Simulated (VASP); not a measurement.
# LiCd3 (Fm-3m) in VASP: a series of runs

The runs below take LiCd3 through single point, with r2SCAN.

All numbers are computed with VASP 6.6.1; they aren't measurements. Logs are shortened: lines on timing, memory, paths and dates and some standing lists are left out, and cuts for length are marked.

## Step 1: The cell of the first run

The structure is cubic, space group Fm-3m (No. 225). The conventional cell has a = 6.678 Å, b = 6.678 Å, c = 6.678 Å, α = 90.00°, β = 90.00°, γ = 90.00°. Li (site symmetry m-3m) has 14 Cd at 2.89 to 3.34 Å within 3.8 Å. Cd (site symmetry -43m) has 4 Li at 2.89 Å and 10 Cd at 2.89 to 3.34 Å within 3.8 Å. Cd (site symmetry m-3m) has 8 Cd at 2.89 Å and 6 Li at 3.34 Å within 3.8 Å.

## Step 2: Single point, r2SCAN

Input file POSCAR:

```
LiCd3
1.0
    0.0000000000      3.3391285030      3.3391285030
    3.3391285030      0.0000000000      3.3391285030
    3.3391285030      3.3391285030      0.0000000000
Li Cd
1 3
Direct
    0.0000000000      0.0000000000      0.0000000000
    0.2500000000      0.2500000000      0.2500000000
    0.7500000000      0.7500000000      0.7500000000
    0.5000000000      0.5000000000      0.5000000000
```

Input file INCAR.step1:

```
SYSTEM = LiCd3
PREC = Accurate ; ENCUT = 520
ISMEAR = -1 ; SIGMA = 0.15
LREAL = .False. ; LASPH = .True.
NELM = 80 ; NBANDS = 28
GGA = PE ; ALGO = Normal
EDIFF = 1E-4 ; LWAVE = .True.
LCHARG = .False.
```

Input file INCAR.step2:

```
SYSTEM = LiCd3
PREC = Accurate ; ENCUT = 520
EDIFF = 1E-6 ; ISMEAR = -1
SIGMA = 0.15 ; LREAL = .False.
LASPH = .True. ; NELM = 80
ALGO = Normal ; ISIF = 2
LWAVE = .False. ; LCHARG = .False.
METAGGA = R2SCAN ; LMIXTAU = .True.
NBANDS = 28 ; ISTART = 1
```

Input file KPOINTS:

```
Automatic mesh
0
Gamma
  6 6 6
  0 0 0
```

Potentials or basis: VASP PAW PBE potentials, release 64 (Li_sv, Cd).

Command:

```sh
$ cat potpaw_PBE.64/Li_sv/POTCAR potpaw_PBE.64/Cd/POTCAR > POTCAR
$ cp INCAR.step1 INCAR
$ mpirun -np 1 vasp_std > vasp.out
$ cp INCAR.step2 INCAR
$ mpirun -np 1 vasp_std > vasp.out
```

OUTCAR:

```text
SYSTEM = LiCd3
   PREC = Accurate
   ENCUT = 520
   EDIFF = 1E-6
   ISMEAR = -1
   LREAL = .False.
   LASPH = .True.
   NELM = 80
   ISIF = 2
   METAGGA = R2SCAN
   ISTART = 1

 ion  position               nearest neighbor table
   1  0.000  0.000  0.000-   2 2.89   3 2.89   3 2.89   3 2.89   3 2.89   2 2.89   2 2.89   2 2.89

   2  0.250  0.250  0.250-   1 2.89   4 2.89   1 2.89   1 2.89   1 2.89   4 2.89   4 2.89   4 2.89
                             3 3.34   3 3.34   3 3.34   3 3.34   3 3.34   3 3.34
   3  0.750  0.750  0.750-   1 2.89   4 2.89   4 2.89   4 2.89   4 2.89   1 2.89   1 2.89   1 2.89
                             2 3.34   2 3.34   2 3.34   2 3.34   2 3.34   2 3.34
   4  0.500  0.500  0.500-   2 2.89   3 2.89   2 2.89   2 2.89   2 2.89   3 2.89   3 2.89   3 2.89

  LATTYP: Found a face centered cubic cell.
 ALAT       =     6.6782570060

  Lattice vectors:

 A1 = (   0.0000000000,   3.3391285030,   3.3391285030)
 A2 = (   3.3391285030,   0.0000000000,   3.3391285030)
 A3 = (   3.3391285030,   3.3391285030,   0.0000000000)

Analysis of symmetry for initial positions (statically):
=====================================================================
 Subroutine PRICEL returns:
 Original cell was already a primitive cell.

 Routine SETGRP: Setting up the symmetry group for a
 face centered cubic supercell.

 Subroutine GETGRP returns: Found 48 space group operations
 (whereof 48 operations were pure point group operations)
 out of a pool of 48 trial point group operations.

The static configuration has the point symmetry O_h .

Analysis of symmetry for dynamics (positions and initial velocities):
=====================================================================
 Subroutine PRICEL returns:
 Original cell was already a primitive cell.

 Routine SETGRP: Setting up the symmetry group for a
 face centered cubic supercell.

 Subroutine GETGRP returns: Found 48 space group operations
 (whereof 48 operations were pure point group operations)
 out of a pool of 48 trial point group operations.

The dynamic configuration has the point symmetry O_h .

 Subroutine INISYM returns: Found 48 space group operations
 (whereof 48 operations are pure point group operations),
 and found     1 'primitive' translations

----------------------------------------------------------------------------------------

                                     Primitive cell

  volume of cell :      74.4611

  direct lattice vectors                    reciprocal lattice vectors
     0.000000000  3.339128503  3.339128503    -0.149739670  0.149739670  0.149739670
     3.339128503  0.000000000  3.339128503     0.149739670 -0.149739670  0.149739670
     3.339128503  3.339128503  0.000000000     0.149739670  0.149739670 -0.149739670

  length of vectors
     4.722240815  4.722240815  4.722240815     0.259356716  0.259356716  0.259356716

  position of ions in fractional coordinates (direct lattice)
     0.000000000  0.000000000  0.000000000
     0.250000000  0.250000000  0.250000000
     0.750000000  0.750000000  0.750000000
     0.500000000  0.500000000  0.500000000

  ion indices of the primitive-cell ions
   primitive index   ion index
                 1           1
                 2           2
                 3           3
                 4           4

----------------------------------------------------------------------------------------

 KPOINTS: Automatic mesh

Automatic generation of k-mesh.
 Grid dimensions read from file:
 generate k-points for:    6    6    6

 Generating k-lattice:

  Cartesian coordinates                     Fractional coordinates (reciprocal lattice)
    -0.024956612  0.024956612  0.024956612     0.166666667  0.000000000  0.000000000
     0.024956612 -0.024956612  0.024956612     0.000000000  0.166666667  0.000000000
     0.024956612  0.024956612 -0.024956612     0.000000000  0.000000000  0.166666667

  Length of vectors
     0.043226119  0.043226119  0.043226119

  Shift w.r.t. Gamma in fractional coordinates (k-lattice)
     0.000000000  0.000000000  0.000000000

 Subroutine IBZKPT returns following result:
 ===========================================

 Found     16 irreducible k-points:

 Following reciprocal coordinates:
            Coordinates               Weight
  0.000000  0.000000  0.000000      1.000000
  0.166667  0.000000  0.000000      8.000000
  0.333333  0.000000  0.000000      8.000000
  0.500000  0.000000  0.000000      4.000000
  0.166667  0.166667  0.000000      6.000000
  0.333333  0.166667  0.000000     24.000000
[... 8 lines left out ...]
 -0.333333  0.333333  0.166667     24.000000
 -0.333333  0.500000  0.166667     12.000000
   k-points           NKPTS =     16   k-points in BZ     NKDIM =     16   number of bands    NBANDS=     28
   number of dos      NEDOS =    301   number of ions     NIONS =      4
   total plane-waves  NPLWV =  46656
   dimension x,y,z NGX =    36 NGY =   36 NGZ =   36
   dimension x,y,z NGXF=    72 NGYF=   72 NGZF=   72
   ions per type =               1   3
   NGX,Y,Z   is equivalent  to a cutoff of  12.67, 12.67, 12.67 a.u.
   NGXF,Y,Z  is equivalent  to a cutoff of  25.35, 25.35, 25.35 a.u.
 SYSTEM =  LiCd3
   PREC   = accura    normal or accurate (medium, high low for compatibility)
   ISTART =      1    job   : 0-new  1-cont  2-samecut
   ICHARG =      0    charge: 1-file 2-atom 10-const
   ISPIN  =      1    spin polarized calculation?
   LNONCOLLINEAR =      F non collinear calculations
   LSORBIT =      F    spin-orbit coupling
   LASPH  =      T    aspherical Exc in radial PAW
   ENCUT  =  520.0 eV  38.22 Ry    6.18 a.u.   8.78  8.78  8.78*2*pi/ulx,y,z
   NELM   =     80;   NELMIN=  2; NELMDL=  0     # of ELM steps
   EDIFF  = 0.1E-05   stopping-criterion for ELM
   LREAL  =      F    real-space projection
   EDIFFG = 0.1E-04   stopping-criterion for IOM
   NSW    =      0    number of steps for IOM
   IBRION =     -1    ionic relax: 0-MD 1-quasi-New 2-CG
   NFREE  =      0    steps in history (QN), initial steepest desc. (CG)
   ISIF   =      2    stress and relaxation
   ISYM   =      2    0-nonsym 1-usesym 2-fastsym
   POTIM  = 0.5000    time-step for ionic-motion
   TEBEG  =    0.0;   TEEND  =   0.0 temperature during run
   PSTRESS=    0.0 pullay stress
   NELECT =      39.0000    total number of electrons
   NUPDOWN=      -1.0000    fix difference up-down
   EMIN   =  10.00;   EMAX   =-10.00  energy-range for DOS
   EFERMI =   0.00;   METHOD = LEGACY
   ISMEAR =    -1;   SIGMA  =   0.15  broadening in eV -4-tet -1-fermi 0-gaus
   EFERMI_NEDOS =   21; number of points for ismear=-14 and -15
   IALGO  =     38    algorithm
   IMIX   =      4    mixing-type and parameters
     AMIX     =   0.40;   BMIX     =  1.00
     AMIX_MAG =   1.60;   BMIX_MAG =  1.00
  volume/ion in A,a.u.               =      18.62       125.62
  Fermi-wavevector in a.u.,A,eV,Ry     =   1.319633  2.493745 23.693618  1.741432
  Thomas-Fermi vector in A             =   2.449517
   LORBIT       =      0    0 simple, 1 ext, 2 COOP (PROOUT), +10 PAW based schemes
   METAGGA = R2SCAN    functional components
   LHFCALC =     F    Hartree Fock is set to
   AEXX    =    0.0000 exact exchange contribution
   IVDW    =     0    specifies the selected vdW correction
   LEPSILON=     F    determine dielectric tensor
   LRPA    =     F    only Hartree local field effects (RPA)
 non-spin polarized calculation
  energy-cutoff  :      520.00
  volume of cell :       74.46
 maximum number of plane-waves:      2044
   NGX = 17   NGY = 17   NGZ = 17

 number of electron      39.0000013 magnetization

 Free energy of the ion-electron system (eV)
  ---------------------------------------------------
  ext. energy  EPLUGINS =         0.00000000
  ---------------------------------------------------
  free energy    TOTEN  =       -63.41769107 eV

  energy without entropy =      -63.34836708  energy(sigma->0) =      -63.38302907

 E-fermi :   3.0608     XC(G=0): -11.5874

 val. band max:        3.0372309056   @ k =   0.3333   0.1667   0.0000
 cond. band min:       3.4874526751   @ k =   0.1667   0.1667   0.0000
 fundamental gap:      0.4502217695
 Fermi energy:         3.0608017739

 k-point     1 :       0.0000    0.0000    0.0000
  band No.  band energies     occupation
      1     -45.4644      2.00000
      2      -7.1890      2.00000
      3      -7.1890      2.00000
      4      -6.8217      2.00000
      5      -6.8217      2.00000
      6      -6.8217      2.00000
[... 20 lines left out ...]
     27       7.8506      0.00000
     28       7.9752      0.00000

 k-point     2 :       0.1667    0.0000    0.0000
  band No.  band energies     occupation
      1     -45.4644      2.00000
      2      -7.1224      2.00000
      3      -7.1224      2.00000
      4      -6.9672      2.00000
      5      -6.9106      2.00000
      6      -6.9106      2.00000
[... 20 lines left out ...]
     27       8.7957      0.00000
     28      10.3949      0.00000

 k-point     3 :       0.3333    0.0000    0.0000
  band No.  band energies     occupation
      1     -45.4644      2.00000
      2      -7.0003      2.00000
      3      -7.0003      2.00000
      4      -6.9889      2.00000
      5      -6.9405      2.00000
      6      -6.9405      2.00000
[... 20 lines left out ...]
     27      10.6907      0.00000
     28      14.4342      0.00000

 k-point     4 :       0.5000    0.0000    0.0000
  band No.  band energies     occupation
      1     -45.4644      2.00000
      2      -7.0293      2.00000
      3      -7.0293      2.00000
      4      -6.9448      2.00000
      5      -6.8028      2.00000
      6      -6.8028      2.00000
[... 330 lines left out ...]
     27      12.1555      0.00000
     28      13.9268      0.00000

 k-point    15 :      -0.3333    0.3333    0.1667
  band No.  band energies     occupation
      1     -45.4643      2.00000
      2      -7.0796      2.00000
      3      -7.0686      2.00000
      4      -6.9862      2.00000
      5      -6.8767      2.00000
      6      -6.7913      2.00000
[... 20 lines left out ...]
     27      13.3230      0.00000
     28      13.4696      0.00000

 k-point    16 :      -0.3333    0.5000    0.1667
  band No.  band energies     occupation
      1     -45.4643      2.00000
      2      -7.0994      2.00000
      3      -7.0716      2.00000
      4      -7.0096      2.00000
      5      -7.0023      2.00000
      6      -6.6756      2.00000
[... 20 lines left out ...]
     27      13.7719      0.00000
     28      14.2774      0.00000

------------------------ aborting loop because EDIFF is reached ----------------------------------------

  FORCE on cell =-STRESS in cart. coord.  units (eV):
  Direction    XX          YY          ZZ          XY          YZ          ZX
  --------------------------------------------------------------------------------------
  -------------------------------------------------------------------------------------
  Total        1.5171890      1.5171890      1.5171890     -0.0000000     -0.0000000     -0.0000000
  in kB       32.6453148     32.6453148     32.6453148     -0.0000000     -0.0000000     -0.0000000
  external PRESSURE =      32.6453148 kB  Pullay stress =       0.0000000 kB

 VOLUME and BASIS-vectors are now :
 -----------------------------------------------------------------------------
  energy-cutoff  :      520.00
  volume of cell :       74.46
      direct lattice vectors                 reciprocal lattice vectors
     0.000000000  3.339128503  3.339128503    -0.149739670  0.149739670  0.149739670
     3.339128503  0.000000000  3.339128503     0.149739670 -0.149739670  0.149739670
     3.339128503  3.339128503  0.000000000     0.149739670  0.149739670 -0.149739670

 POSITION                                       TOTAL-FORCE (eV/Angst)
 -----------------------------------------------------------------------------------
      0.00000      0.00000      0.00000         0.000000     -0.000000     -0.000000
      1.66956      1.66956      1.66956         0.000000      0.000000      0.000000
      5.00869      5.00869      5.00869        -0.000000     -0.000000     -0.000000
      3.33913      3.33913      3.33913         0.000000     -0.000000     -0.000000
 -----------------------------------------------------------------------------------
    total drift:                                0.000000      0.000000      0.000000

  FREE ENERGIE OF THE ION-ELECTRON SYSTEM (eV)
  ---------------------------------------------------
  free  energy   TOTEN  =       -63.4176910687 eV

  energy  without entropy=      -63.3483670801  energy(sigma->0) =      -63.38302907
```

Wall time 4 min (1 thread of Intel Xeon 8259CL, shared host); peak memory 0.22 GiB.

Results:

```
Free energy            : -63.4177 eV
Band gap on the k mesh : zero (an odd number of electrons rules out a gap without spin polarisation)
```

Levels at points of the mesh, in eV from the Fermi level:
```
           k point  band 17  band 18  band 19  band 20  band 21  band 22  band 23  band 24
(0.00, 0.00, 0.00)    -8.85     2.50     2.50     2.50     2.74     3.43     3.43     3.43
(0.50, 0.00, 0.00)    -6.19    -5.59     1.29     1.29     2.23     2.28     2.28     4.16
(0.50, 0.50, 0.00)    -5.16    -4.72    -1.96    -1.96    -0.49     2.47     9.37     9.37
```

Caveat: the cutoff is under 1.25 times the usual one of these potentials, so pressure, stress and relaxed cells hold a basis-set (Pulay) error; the PAW data sets were made with another functional, which shifts forces and pressure a little.

## Step 3: Single point, r2SCAN

This run uses another cell than the first one, of 19.20 Å³/atom.

Input file POSCAR:

```
LiCd3
1.0
    0.0000000000      3.3739135950      3.3739135950
    3.3739135950      0.0000000000      3.3739135950
    3.3739135950      3.3739135950      0.0000000000
Li Cd
1 3
Direct
    0.0000000000      0.0000000000      0.0000000000
    0.2500000000      0.2500000000      0.2500000000
    0.7500000000      0.7500000000      0.7500000000
    0.5000000000      0.5000000000      0.5000000000
```

Input file INCAR.step1:

```
PREC     = Accurate       # precision mode
ENCUT    = 520            # plane-wave cutoff, eV
ISMEAR   = -1             # smearing method
SIGMA    = 0.15           # smearing width, eV
LREAL    = F              # projectors in reciprocal space
LASPH    = T              # aspherical terms in the spheres
NELM     = 80             # most SCF steps
NBANDS   = 28             # bands
GGA      = PE             # functional
ALGO     = Normal         # electronic algorithm
EDIFF    = 1E-4           # SCF threshold, eV
LWAVE    = T              # write WAVECAR
LCHARG   = F              # write CHGCAR
```

Input file INCAR.step2:

```
PREC     = Accurate       # precision mode
ENCUT    = 520            # plane-wave cutoff, eV
EDIFF    = 1E-6           # SCF threshold, eV
ISMEAR   = -1             # smearing method
SIGMA    = 0.15           # smearing width, eV
LREAL    = F              # projectors in reciprocal space
LASPH    = T              # aspherical terms in the spheres
NELM     = 80             # most SCF steps
ALGO     = Normal         # electronic algorithm
ISIF     = 2              # what is computed and relaxed
LWAVE    = F              # write WAVECAR
LCHARG   = F              # write CHGCAR
METAGGA  = R2SCAN         # meta-GGA
LMIXTAU  = T            
NBANDS   = 28             # bands
ISTART   = 1
```

Input file KPOINTS:

```
regular mesh
0
Gamma
  6 6 6
```

Potentials or basis: VASP PAW PBE potentials, release 64 (Li_sv, Cd).

Command:

```sh
$ cat potpaw_PBE.64/Li_sv/POTCAR potpaw_PBE.64/Cd/POTCAR > POTCAR
$ cp INCAR.step1 INCAR
$ mpirun -np 1 vasp_std > vasp.out
$ cp INCAR.step2 INCAR
$ mpirun -np 1 vasp_std > vasp.out
```

Run time: 4.3 min. Hardware: 1 thread of Intel Xeon 8259CL, shared host; peak memory 0.23 GiB.

The run converged. Its results:

| Item | Value |
| --- | --- |
| Free energy | -63.4516 eV |
| Band gap on the k mesh | zero (an odd number of electrons rules out a gap without spin polarisation) |

Levels at points of the mesh, in eV from the Fermi level:
```tsv
k point	band 16	band 17	band 18	band 19	band 20	band 21	band 22	band 23	band 24	band 25
(0.00, 0.00, 0.00)	-8.82	-8.82	2.46	2.46	2.46	2.55	3.37	3.37	3.37	4.70
(0.50, 0.00, 0.00)	-8.72	-6.09	-5.46	1.28	1.28	2.07	2.25	2.25	4.03	9.01
(0.50, 0.50, 0.00)	-8.65	-5.08	-4.63	-1.86	-1.86	-0.57	2.36	9.16	9.16	9.51
```

Caveat: the cutoff is under 1.25 times the usual one of these potentials, so pressure, stress and relaxed cells hold a basis-set (Pulay) error; the PAW data sets were made with another functional, which shifts forces and pressure a little.

## Step 4: Single point, r2SCAN

This run uses another cell than the first one, of 19.79 Å³/atom.

Input file POSCAR:

```
LiCd3
1.0
    0.0000000000      3.4079958371      3.4079958371
    3.4079958371      0.0000000000      3.4079958371
    3.4079958371      3.4079958371      0.0000000000
Li Cd
1 3
Direct
    0.0000000000      0.0000000000      0.0000000000
    0.2500000000      0.2500000000      0.2500000000
    0.7500000000      0.7500000000      0.7500000000
    0.5000000000      0.5000000000      0.5000000000
```

Input file INCAR.step1:

```
SYSTEM = LiCd3
PREC = Accurate
ENCUT = 520
ISMEAR = -1
SIGMA = 0.15
LREAL = .FALSE.
LASPH = .TRUE.
NELM = 60
NBANDS = 28
GGA = PE
ALGO = Normal
EDIFF = 1E-4
LWAVE = .TRUE.
LCHARG = .FALSE.
```

Input file INCAR.step2:

```
SYSTEM = LiCd3
PREC = Accurate
ENCUT = 520
EDIFF = 1E-7
ISMEAR = -1
SIGMA = 0.15
LREAL = .FALSE.
LASPH = .TRUE.
NELM = 60
ALGO = Normal
ISIF = 2
LWAVE = .FALSE.
LCHARG = .TRUE.
METAGGA = R2SCAN
LMIXTAU = .TRUE.
LELF = .TRUE.
LVHAR = .TRUE.
NBANDS = 28
ISTART = 1
```

Input file KPOINTS:

```
regular mesh
0
G
  6 6 6
  0 0 0
```

Command:

```sh
$ cat potpaw_PBE.64/Li_sv/POTCAR potpaw_PBE.64/Cd/POTCAR > POTCAR
$ cp INCAR.step1 INCAR
$ mpirun -np 1 vasp_std > vasp.out
$ cp INCAR.step2 INCAR
$ mpirun -np 1 vasp_std > vasp.out
```

Run time: 4.8 min. Hardware: 1 thread of Intel Xeon 8259CL, shared host; peak memory 0.22 GiB.

It converged, with:

```yaml
Free_energy: -63.4593 eV
Band_gap_on_the_k_mesh: zero (an odd number of electrons rules out a gap without spin polarisation)
```

Levels at points of the mesh, in eV from the Fermi level:
| k point | band 17 | band 18 | band 19 | band 20 | band 21 | band 22 | band 23 | band 24 |
| --- | --- | --- | --- | --- | --- | --- | --- | --- |
| (0.00, 0.00, 0.00) | -8.65 | 2.37 | 2.42 | 2.42 | 2.42 | 3.30 | 3.30 | 3.30 |
| (0.50, 0.00, 0.00) | -5.99 | -5.34 | 1.27 | 1.27 | 1.93 | 2.22 | 2.22 | 3.91 |
| (0.50, 0.50, 0.00) | -5.00 | -4.54 | -1.77 | -1.77 | -0.65 | 2.26 | 8.96 | 8.96 |

Caveat: the cutoff is under 1.25 times the usual one of these potentials, so pressure, stress and relaxed cells hold a basis-set (Pulay) error; the PAW data sets were made with another functional, which shifts forces and pressure a little.

## Step 5: Overview

| cell | gap on the mesh (eV) |
| --- | --- |
| a = 4.722 Å, angles 60.0°, 4 atoms | none |
| a = 4.771 Å, angles 60.0°, 4 atoms | none |
| a = 4.820 Å, angles 60.0°, 4 atoms | none |

Alike in all rows: task single point; level r2SCAN; potentials or basis VASP PAW PBE potentials, release 64 (Li_sv, Cd); no spin polarisation; k mesh 6 × 6 × 6; cutoff (eV) 520; smearing fermi-dirac 0.15 eV.

Caveats: the cutoff is under 1.25 times the usual one of these potentials, so pressure, stress and relaxed cells hold a basis-set (Pulay) error; the PAW data sets were made with another functional, which shifts forces and pressure a little.

Total energies depend on the potentials used, so only differences within one code and one set of settings carry meaning.
